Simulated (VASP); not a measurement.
A run of VASP 6.6.1:

Contents of INCAR:

```
SYSTEM = AgPt3
PREC = Accurate
ENCUT = 520
EDIFF = 1E-7
ISMEAR = -1
SIGMA = 0.05
LREAL = .FALSE.
LASPH = .TRUE.
NELM = 60
ALGO = Normal
ISIF = 2
LWAVE = .FALSE.
LCHARG = .TRUE.
GGA = PS
LELF = .TRUE.
LVHAR = .TRUE.
NBANDS = 28
```

Contents of KPOINTS:

```
regular mesh
0
G
  12 12 12
  0 0 0
```

Contents of POSCAR:

```
AgPt3
1.0
    3.9397097412      0.0000000000      0.0000000000
    0.0000000000      3.9397097412      0.0000000000
    0.0000000000      0.0000000000      3.9397097412
Ag Pt
1 3
Direct
    0.0000000000      0.0000000000      0.0000000000
    0.0000000000      0.5000000000      0.5000000000
    0.5000000000      0.0000000000      0.5000000000
    0.5000000000      0.5000000000      0.0000000000
```

Potentials or basis: VASP PAW PBE potentials, release 64 (Ag, Pt).

The run is started by

```console
$ cat potpaw_PBE.64/Ag/POTCAR potpaw_PBE.64/Pt/POTCAR > POTCAR
$ mpirun -np 1 vasp_std > vasp.out
```

Hardware: 1 thread of Intel Xeon 6975P-C, with other jobs on the host.

Problem. Estimate the wall time of this run.

Solution. Wall time 100 s on 1 thread of Intel Xeon 6975P-C, on a shared host, peak memory 0.26 GiB. Counts: scf iterations 14, k points 84.
